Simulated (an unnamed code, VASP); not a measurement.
# Cross-check of LiH between VASP and the unnamed code

Wanted: the spread between two codes on one cell, functional and k mesh. The structure shown is the end of the unnamed-code relaxation below.

Main program and level: unnamed code; plane waves, with VASP 6.6.1 beside it; HSE06.

## 1. Starting point

Symmetry: Fm-3m, No. 225, cubic system. The conventional cell has a = 3.989 Å, b = 3.989 Å, c = 3.989 Å, α = 90.00°, β = 90.00°, γ = 90.00°. Nearest to Li lie 6 H at 1.99 Å. Nearest to H lie 6 Li at 1.99 Å. Farther neighbours are not listed.

## 2. The unnamed code: relaxation, HSE06

The unnamed code runs on its default PAW (the set named soft_2) files.

This run makes the geometry at which the two programs are then compared.

Contents of input.yaml:

```yaml
crystal:
  lattice:
    - [0.0, 2.0033987323, 2.0033987323]
    - [2.0033987323, 0.0, 2.0033987323]
    - [2.0033987323, 2.0033987323, 0.0]
  atoms:
    - { symbol: Li, position: [0.0, 0.0, 0.0] }
    - { symbol: H, position: [0.5, 0.5, 0.5] }
kpoints:
  mp_grid: { grid: [6, 6, 6] }
hamiltonian:
  xc: hse06
scf:
  occupations: { method: fixed }
output:
  forces: true
  stress: true
  eigenvalues: true
relax:
  adjacent_minimum: "off"
  f_tol: 0.001
  max_steps: 60
  cell: { stress_tol: 0.01 }
```

Run with:

```bash
dft run input.yaml --threads 4 --pin off --max-ram 14336MiB --backend cpu --events-out ev --progress --plain --runs-dir out
```

Numbers of over 12 decimals in the logs are rounded to 6 here.

The program printed:

```text
Engine: dft, aarch64-unknown-linux-gnu
Pseudopotentials: kind: paw
Pseudopotential: Li, paw, valence charge 3, recommended cutoff 420 eV (normal), Li.paw
Pseudopotential: H, paw, valence charge 1, recommended cutoff 420 eV (normal), H.paw
Functional definition: HSE06
  parameter a = 0.25
  parameter omega = 0.11/bohr
  exchange = pbe_x - a*pbe_x_sr(omega) + a*exact_x_sr(omega)
  correlation = pbe_c
davidson cushion auto → on  (no smearing: the cushion is to keep the highest requested band from converging to the state above it; pin scf.eigensolver.cushion to override)
Crystal: 2 atoms, lattice volume = 16.082 Å³
Basis set: ecut = 420 eV, 331 PW (Γ), exchange–correlation on 40×40×40 points (8 copies of the dense FFT grid, shifted against one another)
Bands: 6, of which v1, the nominal top of the filled ones, is band 2 counted from 1 (1 counted from 0)
Symmetry: 48 space group operations
Space group: Fm-3m (ITA 225), of the structure as read, at distance tolerance 2.5e-5 Å
k-points: 16 of 216
Non-local potential: Li, projectors of the file, l = 0: 3, l = 1: 2, l = 2: 1
Non-local potential: H, projectors of the file, l = 0: 2, l = 1: 1
PAW form: soft (Blöchl's): semilocal exchange-correlation on the pseudo side does not see the compensation charge
PAW one-centre angular grid: Li, 110 points (default); XC on 96 Gauss nodes
PAW one-centre angular grid: H, 110 points (default); XC on 64 Gauss nodes
Initial density: superposition of atomic densities (neutral atoms: chi_scale 0, normalization atom), corrected by the library's trained network
Initial wavefunctions: pseudopotential atomic-orbital guess
Functional: x = pbe(κ = 0.804, μ = 0.219515), c = pbe(β = 0.066725), warm-up for x = pbe(κ = 0.804, μ = 0.219515) + 0.25 (exact − pbe) at short range (hse, ω = 0.207870 Å⁻¹), c = pbe(β = 0.066725); HSE06 as pw.x's `hse` composes it (authors' and Libxc's form: `xc: wpbeh`)
SCF iter   1: F=—  HF=-221.390642 eV  |F-HF|=—  |Δ(HF+E_count)|=         —  Δρ=8.72e-4  dr2=5.30e-5  ethr=1.77e-3  ⟨swp⟩=2.0  Hψ=743  notcnv=0
preconditioner: auto → none  [insulator: Δε(μ)=2.971 eV  Ē_g=14.130 eV  n_scr=0 (ndim 8)  ℏωp=13.1 eV  f_vac=0.000]
SCF iter   2: F=-221.390720 eV  HF=-221.390697 eV  |F-HF|=2.36e-5  |Δ(HF+E_count)|=   5.49e-5  Δρ=3.92e-4  dr2=1.00e-5  ethr=1.32e-6  ⟨swp⟩=3.2  Hψ=299  notcnv=0
SCF 1 stopped early in 2 iterations: F = -221.390720 eV  dr2 = 1.00e-5
  greatest PAW one-centre occupation: 1.000 electrons in one spin orbital (limit 2), on the Li atom at site 0 (counted from 0), in its partial waves of l = 0
Initial density: handed on by an earlier stage of this run
Initial wavefunctions: those handed on with the density
Functional: x = pbe(κ = 0.804, μ = 0.219515) + 0.25 (exact − pbe) at short range (hse, ω = 0.207870 Å⁻¹), c = pbe(β = 0.066725); HSE06 as pw.x's `hse` composes it (authors' and Libxc's form: `xc: wpbeh`)
Exchange kernel: α = 0.2500, screened, ω = 0.2079 Å⁻¹, Wigner–Seitz truncation, v(0) = 1034.1729 eV·Å³, q-mesh 6×6×6, nearest image of the exchange supercell L = 17.00 Å, pair-density grid 12×12×12, without the augmentation charges, whose exchange is taken in its separable form by FFT convolution over the k-point mesh (sized by the pseudopotential files, 16×16×16 at the most), smooth part of the exact exchange by density-matrix convolution
Frozen-core exchange: fock
SCF iter   1: F=—  HF=-221.537409 eV  |F-HF|=—  |Δ(HF+E_count)|=         —  Δρ=2.12e-3  dr2=3.02e-4  ethr=2.51e-6  ⟨swp⟩=4.6  Hψ=445  notcnv=0
preconditioner: auto → none  [insulator: Δε(μ)=3.934 eV  Ē_g=15.730 eV  n_scr=0 (ndim 8)  ℏωp=13.1 eV  f_vac=0.000]
SCF iter   2: F=—  HF=-221.537354 eV  |F-HF|=—  |Δ(HF+E_count)|=   5.58e-5  Δρ=1.05e-3  dr2=9.19e-5  ethr=2.51e-6  ⟨swp⟩=2.6  Hψ=266  notcnv=0
iter 3 solved again at ethr=1.09e-8 eV; its pass at ethr=1.61e-6 eV (dr2=4.37e-7 eV) is discarded
SCF iter   3: F=—  HF=-221.537361 eV  |F-HF|=—  |Δ(HF+E_count)|=   7.13e-6  Δρ=8.99e-5  dr2=6.16e-5  ethr=1.09e-8  ⟨swp⟩=4.0  Hψ=573  notcnv=0
SCF iter   4: F=—  HF=-221.537980 eV  |F-HF|=—  |Δ(HF+E_count)|=   6.19e-4  Δρ=2.19e-4  dr2=7.52e-6  ethr=1.09e-8  ⟨swp⟩=4.0  Hψ=431  notcnv=0
SCF iter   5: F=—  HF=-221.537977 eV  |F-HF|=—  |Δ(HF+E_count)|=   2.66e-6  Δρ=1.92e-5  dr2=7.58e-7  ethr=1.09e-8  ⟨swp⟩=3.0  Hψ=349  notcnv=0
SCF iter   6: F=-221.537982 eV  HF=-221.537982 eV  |F-HF|=1.05e-8  |Δ(HF+E_count)|=   4.71e-6  Δρ=3.67e-5  dr2=2.21e-7  ethr=9.39e-10  ⟨swp⟩=4.0  Hψ=373  notcnv=0
SCF 2 stopped early in 6 iterations: F = -221.537982 eV  dr2 = 2.21e-7
  greatest PAW one-centre occupation: 0.999 electrons in one spin orbital (limit 2), on the Li atom at site 0 (counted from 0), in its partial waves of l = 0
hybrid outer 1: dexx = +6.385e-4 eV, tail = 1.42e-6 eV
[...]
SCF 8 stopped early in 4 iterations: F = -221.538476 eV  dr2 = 3.30e-8
hybrid outer 1: dexx = +7.674e-5 eV, tail = 2.98e-7 eV
[...]
relax step   3: F+E_penalty+E_count = -221.53847732 eV  Δ(F+E_penalty+E_count) = -6.616e-5 eV  max|allowed force component| = 2.198e-31 eV/Å  Δτ_max = 0.0000 Å  P = +0.002 GPa  Ω = 15.864 Å³  energy of the carried Pulay correction = +1.430e-4 eV  (12 SCF iters, accepted)
Exchange kernel: α = 0.2500, screened, ω = 0.2079 Å⁻¹, Wigner–Seitz truncation, v(0) = 1033.7100 eV·Å³, q-mesh 6×6×6, nearest image of the exchange supercell L = 16.92 Å, pair-density grid 12×12×12, without the augmentation charges, whose exchange is taken in its separable form by FFT convolution over the k-point mesh (sized by the pseudopotential files, 16×16×16 at the most), smooth part of the exact exchange by density-matrix convolution
Frozen-core exchange: fock
iter 1 solved again at ethr=5.42e-10 eV; its pass at ethr=1.00e-1 eV (dr2=2.17e-8 eV) is discarded
SCF iter   1: F=—  HF=-221.538330 eV  |F-HF|=—  |Δ(HF+E_count)|=         —  Δρ=3.52e-5  dr2=2.26e-8  ethr=5.42e-10  ⟨swp⟩=6.2  Hψ=830  notcnv=0
preconditioner: auto → none  [insulator: Δε(μ)=4.022 eV  Ē_g=16.038 eV  n_scr=0 (ndim 8)  ℏωp=13.2 eV  f_vac=0.000]
SCF iter   2: F=—  HF=-221.538330 eV  |F-HF|=—  |Δ(HF+E_count)|=   9.25e-8  Δρ=1.74e-5  dr2=6.50e-9  ethr=5.14e-10  ⟨swp⟩=2.4  Hψ=262  notcnv=0
iter 3 solved again at ethr=1.00e-12 eV; its pass at ethr=1.11e-10 eV (dr2=2.42e-11 eV) is discarded
SCF iter   3: F=—  HF=-221.538330 eV  |F-HF|=—  |Δ(HF+E_count)|=   3.38e-8  Δρ=1.28e-6  dr2=1.18e-9  ethr=1.00e-12  ⟨swp⟩=3.9  Hψ=623  notcnv=0
SCF iter   4: F=—  HF=-221.538330 eV  |F-HF|=—  |Δ(HF+E_count)|=   4.80e-8  Δρ=1.19e-6  dr2=7.54e-11  ethr=1.00e-12  ⟨swp⟩=7.9  Hψ=603  notcnv=0
SCF iter   5: F=-221.538330 eV  HF=-221.538330 eV  |F-HF|=1.30e-10  |Δ(HF+E_count)|=  3.59e-10  Δρ=3.22e-7  dr2=2.21e-12  ethr=1.00e-12  ⟨swp⟩=3.1  Hψ=343  notcnv=0
SCF 11 stopped early in 5 iterations: F = -221.538330 eV  dr2 = 2.21e-12
hybrid outer 1: dexx = +5.071e-8 eV, tail = 7.90e-11 eV
Exchange kernel: α = 0.2500, screened, ω = 0.2079 Å⁻¹, Wigner–Seitz truncation, v(0) = 1033.7100 eV·Å³, q-mesh 6×6×6, nearest image of the exchange supercell L = 16.92 Å, pair-density grid 12×12×12, without the augmentation charges, whose exchange is taken in its separable form by FFT convolution over the k-point mesh (sized by the pseudopotential files, 16×16×16 at the most), smooth part of the exact exchange by density-matrix convolution
Frozen-core exchange: fock
SCF iter   1: F=—  HF=-221.538330 eV  |F-HF|=—  |Δ(HF+E_count)|=         —  Δρ=1.40e-7  dr2=1.51e-12  ethr=9.87e-12  ⟨swp⟩=6.3  Hψ=470  notcnv=0
SCF iter   2: F=-221.538330 eV  HF=-221.538330 eV  |F-HF|=0.00e0  |Δ(HF+E_count)|=  2.90e-12  Δρ=1.04e-8  dr2=4.51e-14  ethr=1.00e-12  ⟨swp⟩=2.0  Hψ=256  notcnv=0
SCF 12 converged in 2 iterations: F = -221.538330 eV  dr2 = 4.51e-14
  Residual-converged pass: ⟨swp⟩=3.1  Hψ=224  notcnv=0  max |occ|·‖R‖ = 6.8e-9 eV (tolerance 1.0e-8 eV)  dr2=4.48e-14  dr2_onsite=1.13e-15  max |Δocc| = 0.0e0
hybrid outer 2: dexx = +1.076e-12 eV, tail = 1.10e-13 eV, Δε = 2.44e-6 eV (about 1.06e-7 eV left of the loop's levels)
relax step   4: F+E_penalty+E_count = -221.53832992 eV  Δ(F+E_penalty+E_count) = +1.474e-4 eV  max|allowed force component| = 2.198e-31 eV/Å  Δτ_max = 0.0000 Å  P = -0.002 GPa  Ω = 15.864 Å³  stress off target by 2.18e-3 GPa  SCF on the basis re-selected at this cell (its energy is not comparable with the rows above)  (7 SCF iters)
basis re-selected at this cell: Δ(F+E_penalty+E_count) = +1.474e-4 eV, ΔP = -0.004 GPa vs the last step (what re-selecting the basis moved, of the pressure what is left beyond the Pulay correction that the steps carried, after the strain that the cell walked since its last selection, with what the two solves' SCF thresholds leave and, on support functions, any second-order correction that the steps lacked; it is no m [...]
hybrid SCF converged: 2 outer / 7 inner (+0 warm-up), last move |dexx| = 1.08e-12 eV, tail = 1.10e-13 eV
Stability not checked: this state was not tested for a lower state beside it, because the functional holds exact exchange (a hybrid, or Hartree-Fock), whose exchange loop this test does not read (fock_operator; see scf.lower_state_search)
Free energy (F): -221.538330 eV
Frozen-core exchange: fock
Harris-Foulkes:  -221.538330 eV  (|F-HF|=0.00e0)
Internal energy: -221.538330 eV  (E = F + TS)
E sigma→0 (E₀):  -221.538330 eV
Fermi energy:    0.123137 eV
--- Per-component energies (eV) ---
  E_band       = -99.101721
  E_kinetic    = 36.158222
  E_local      = -124.090128  (includes V_loc(G=0)·N_el)
  E_nonlocal   = -31.769948
  E_hartree    = 34.710712
  E_xc         = -16.682978
  E_vxc        = -21.293488  (∫ρ·V_xc dr)
  E_exx        = -13.216394  (= α·E_x^exact, valence–valence)
  E_paw        = -12.082923  (= ΣΔE_a)
  E_vpaw       = -1.093856  (= ΣTr[D̂ρ^β])
  E_aug_tail   = -0.001158  (compensation charges beyond the density's cutoff)
  E_ewald      = -94.563735
  E_smearing   = -0.000000  (= −TS)
  E_closure    = 0.000000  (closes the sum)
  Σ components = -221.538330   (vs F -221.538330, Δ=5.68e-14)
--- Forces (eV/Å), atoms counted from 1 ---
  atom   1  Li    -0.00000000    -0.00000000    -0.00000000
  atom   2  H      0.00000000    -0.00000000     0.00000000
  max |Σ_I F_I| component: 4.15e-31 eV/Å
--- Stress (GPa, compression-positive) ---
       -0.002178       0.000000       0.000000
        0.000000      -0.002178       0.000000
        0.000000       0.000000      -0.002178
  P = ⅓ Tr σ = -0.0022 GPa (-0.022 kbar)
--- Band table (eV; the first three rows and the last of 16) ---
  k-point 0: bands = ["-47.1322", "-6.0079", "18.2572", "19.8063", "19.8063", "19.8063"]
  k-point 1: bands = ["-47.1188", "-5.4471", "14.1951", "18.0098", "18.9163", "18.9163"]
  k-point 2: bands = ["-47.0917", "-3.9462", "8.6774", "16.2100", "18.2599", "18.2599"]
  k-point 15: bands = ["-47.0635", "-0.0653", "5.1779", "8.3742", "13.1301", "19.5065"]
--- Relaxed structure (3 steps of the walk, 3 accepted, 1 SCFs on fresh bases) ---
  F+E_penalty+E_count = -221.53832992 eV   max|allowed force component| = 2.198e-31 eV/Å   (the final SCF, on the basis selected at the relaxed cell)
  cell:  # Å, volume = 15.8636 Å³
    - [0, 1.994302, 1.994302]
    - [1.994302, 0, 1.994302]
    - [1.994302, 1.994302, 0]
  atoms:
    - { symbol: Li, position: [0, 0, 0] }
    - { symbol: H, position: [0.5, 0.5, 0.5] }
```

It took 6.8 s on 4 threads of Arm Neoverse V1, shared host; peak memory 0.47 GiB.

The column dr2 measures how far the density is from self-consistency, as an energy; F and HF (Harris–Foulkes) agree once it is small.

## 3. VASP: single point, HSE06

The same cell, functional and mesh now go to VASP, with its own data sets.

Lines of VASP's logs that name or quote its potential files are left out.

The run reads the wave functions of an earlier VASP run, which isn't shown here.

Contents of INCAR:

```
SYSTEM = LiH
PREC = Accurate
ENCUT = 650
EDIFF = 1E-06
NELM = 100
ISMEAR = 0
SIGMA = 0.01
LREAL = .FALSE.
ALGO = Normal
LHFCALC = .TRUE.
AEXX = 0.25
GGA = PE
HFSCREEN = 0.208
LASPH = .TRUE.
NBANDS = 8
PRECFOCK = Fast
LORBIT = 11
LWAVE = .FALSE.
LCHARG = .FALSE.
KPAR = 4
ISIF = 2
```

Contents of POSCAR:

```
LiH
1.0
    0.0000000000      1.9943017488      1.9943017488
    1.9943017488      0.0000000000      1.9943017488
    1.9943017488      1.9943017488      0.0000000000
Li H
1 1
Direct
    0.0000000000      0.0000000000      0.0000000000
    0.5000000000      0.5000000000      0.5000000000
```

Contents of KPOINTS:

```
Automatic mesh
0
Gamma
6 6 6
0 0 0
```

PAW data sets: Li_sv and H (PBE family, release 64).

Run with:

```bash
mpirun -np 4 vasp_std
```

The program printed:

```text
[banner, memory and clock lines left out]
running    4 mpi-ranks, on    1 nodes
 distrk:  each k-point on    1 cores,    4 groups
 distr:  one band on    1 cores,    1 groups

 POSCAR found type information on POSCAR LiH
 POSCAR found :  2 types and       2 ions
 LDA part: xc-table for (Slater+PW92), standard interpolation
 found WAVECAR, reading the header
 POSCAR, INCAR and KPOINTS ok, starting setup
 FFT: planning ... GRIDC
 FFT: planning ... GRID_SOFT
 FFT: planning ... GRID
 reading WAVECAR
 the WAVECAR file was read successfully
 initial charge from wavefunction
 entering main loop
       N       E                     dE             d eps       ncg     rms          rms(c)
DAV:   1    -0.678626434575E+01   -0.67863E+01   -0.11798E-01   256   0.269E+00    0.922E-02
DAV:   2    -0.678673174375E+01   -0.46740E-03   -0.10152E-03   328   0.279E-01    0.625E-02
DAV:   3    -0.678667116928E+01    0.60574E-04   -0.30413E-05   328   0.429E-02    0.388E-02
DAV:   4    -0.678665410678E+01    0.17062E-04   -0.16857E-05   344   0.256E-02    0.242E-02
DAV:   5    -0.678665111994E+01    0.29868E-05   -0.60720E-06   312   0.156E-02    0.152E-02
DAV:   6    -0.678665112263E+01   -0.26901E-08   -0.17767E-06   256   0.886E-03
   1 F= -.67866511E+01 E0= -.67866511E+01  d E =-.571742E-61
```

Parts of OUTCAR (step 3):

```text
ion  position               nearest neighbor table
   1  0.000  0.000  0.000-
   2  0.500  0.500  0.500-

  LATTYP: Found a face centered cubic cell.
 ALAT       =     3.9886034976

 Subroutine GETGRP returns: Found 48 space group operations
 (whereof 48 operations were pure point group operations)

The static configuration has the point symmetry O_h .

 Found     16 irreducible k-points:

   k-points           NKPTS =     16   k-points in BZ     NKDIM =    216   number of bands    NBANDS=      8

   dimension x,y,z NGX =    24 NGY =   24 NGZ =   24
   dimension x,y,z NGXF=    48 NGYF=   48 NGZF=   48

   ENCUT  =  650.0 eV  47.77 Ry    6.91 a.u.   5.86  5.86  5.86*2*pi/ulx,y,z

   NELECT =       4.0000    total number of electrons

 k-points in reciprocal lattice and weights: Automatic mesh
   0.00000000  0.00000000  0.00000000       0.005
   0.16666667  0.00000000  0.00000000       0.037
   0.33333333  0.00000000  0.00000000       0.037
   0.50000000  0.00000000  0.00000000       0.019
   0.16666667  0.16666667  0.00000000       0.028
   0.33333333  0.16666667  0.00000000       0.111
   0.50000000  0.16666667  0.00000000       0.111
  -0.33333333  0.16666667  0.00000000       0.111
  -0.16666667  0.16666667  0.00000000       0.056
[...]
-0.33333333  0.33333333  0.16666667       0.111
  -0.33333333  0.50000000  0.16666667       0.056

  exchange ACFDT corr.  =         0.00000000  see jH, gK, PRB 81, 115126

 average (electrostatic) potential at core
       1 -57.5461       2 -29.7954

 E-fermi :  -0.4185

 k-point     1 :       0.0000    0.0000    0.0000
  band No.  band energies     occupation
      1     -47.8023      2.00000
      2      -6.6727      2.00000
      3      17.6084      0.00000
      4      19.0884      0.00000
      5      19.0884      0.00000
      6      19.0885      0.00000
      7      23.7291      0.00000
    ...

 k-point     2 :       0.1667    0.0000    0.0000
  band No.  band energies     occupation
      1     -47.7887      2.00000
      2      -6.1083      2.00000
      3      13.5430      0.00000
      4      17.3392      0.00000
      5      18.2144      0.00000
      6      18.2145      0.00000
      7      23.6270      0.00000
    ...

 k-point     3 :       0.3333    0.0000    0.0000
  band No.  band energies     occupation
      1     -47.7618      2.00000
      2      -4.6028      2.00000
      3       8.0291      0.00000
      4      15.5413      0.00000
      5      17.5604      0.00000
      6      17.5604      0.00000
      7      21.7907      0.00000
    ...

  Total       -0.0317378     -0.0317378     -0.0317378     -0.0000000     -0.0000000     -0.0000000
  in kB       -3.2054142     -3.2054142     -3.2054142     -0.0000000     -0.0000000     -0.0000000
  external PRESSURE =      -3.2054142 kB  Pullay stress =       0.0000000 kB

  energy-cutoff  :      650.00
  volume of cell :       15.86
      direct lattice vectors                 reciprocal lattice vectors
     0.000000000  1.994301749  1.994301749    -0.250714317  0.250714317  0.250714317
     1.994301749  0.000000000  1.994301749     0.250714317 -0.250714317  0.250714317
     1.994301749  1.994301749  0.000000000     0.250714317  0.250714317 -0.250714317

 POSITION                                       TOTAL-FORCE (eV/Angst)
 -----------------------------------------------------------------------------------
      0.00000      0.00000      0.00000         0.000000     -0.000000      0.000000
      1.99430      1.99430      1.99430        -0.000000      0.000000     -0.000000
 -----------------------------------------------------------------------------------
    total drift:                                0.000001      0.000001      0.000001

  FREE ENERGIE OF THE ION-ELECTRON SYSTEM (eV)
  ---------------------------------------------------
  free  energy   TOTEN  =        -6.7866511226 eV

  energy  without entropy=       -6.7866511226  energy(sigma->0) =       -6.78665112

 total charge
# of ion       s       p       d       tot
------------------------------------------
    1        2.020   0.068   0.000   2.088
    2        0.548   0.002   0.000   0.549
--------------------------------------------------
tot          2.568   0.069   0.000   2.637

[... 3 further parts left out ...]
```

The run ends at a pressure of -0.32 GPa.

## 4. Side by side

Known differences besides the potentials themselves: exact exchange at q = 0 is treated differently, which shows on coarse meshes; fixed occupations in the unnamed code, narrow Gaussian smearing in VASP; the cutoff is 420 eV in the unnamed code and 650 eV in VASP; the unnamed code's pressure holds a Pulay correction, VASP's none; VASP takes a coarser grid for exact exchange (PRECFOCK = Fast). Total energies have different zeros and are not compared.

Both answers:

| quantity | unnamed code | VASP | difference |
| --- | --- | --- | --- |
| pressure (GPa) | 0.00 | -0.32 | +0.32 |
| gap on the k mesh (eV) | 3.965 | 3.963 | +0.001 |

A gap on the mesh is an upper bound, since the band edges may lie between its points.

## 5. Summary of results

```json
{
  "difference in gap on the k mesh (single point, HSE06)": "0.0013 eV"
}
```

**Reading.** The difference in gap on the k mesh is 0.0013 eV (single point, HSE06), within the 0.08 eV picked in this series as the mark of a large difference. 1 further pair of this series is not shown here. Such differences can come from data sets, numerical settings and the points named under the comparisons, not from the functional's error against experiment.

[Lines on the potential files, build, host, timing and source positions are cut from VASP's logs without a mark.]

[Logs are printed without paths, hosts, clocks, repeated set-up lines and the standing remarks that a program may print on its own settings, such as how far it seeks lower states.]

[Hosts, paths, dates, database ids (printed as entryN), source tags and the programs' standing remarks are cut or masked in the printed files.]

[VASP runs that did not converge can be left out without a line of their own.]
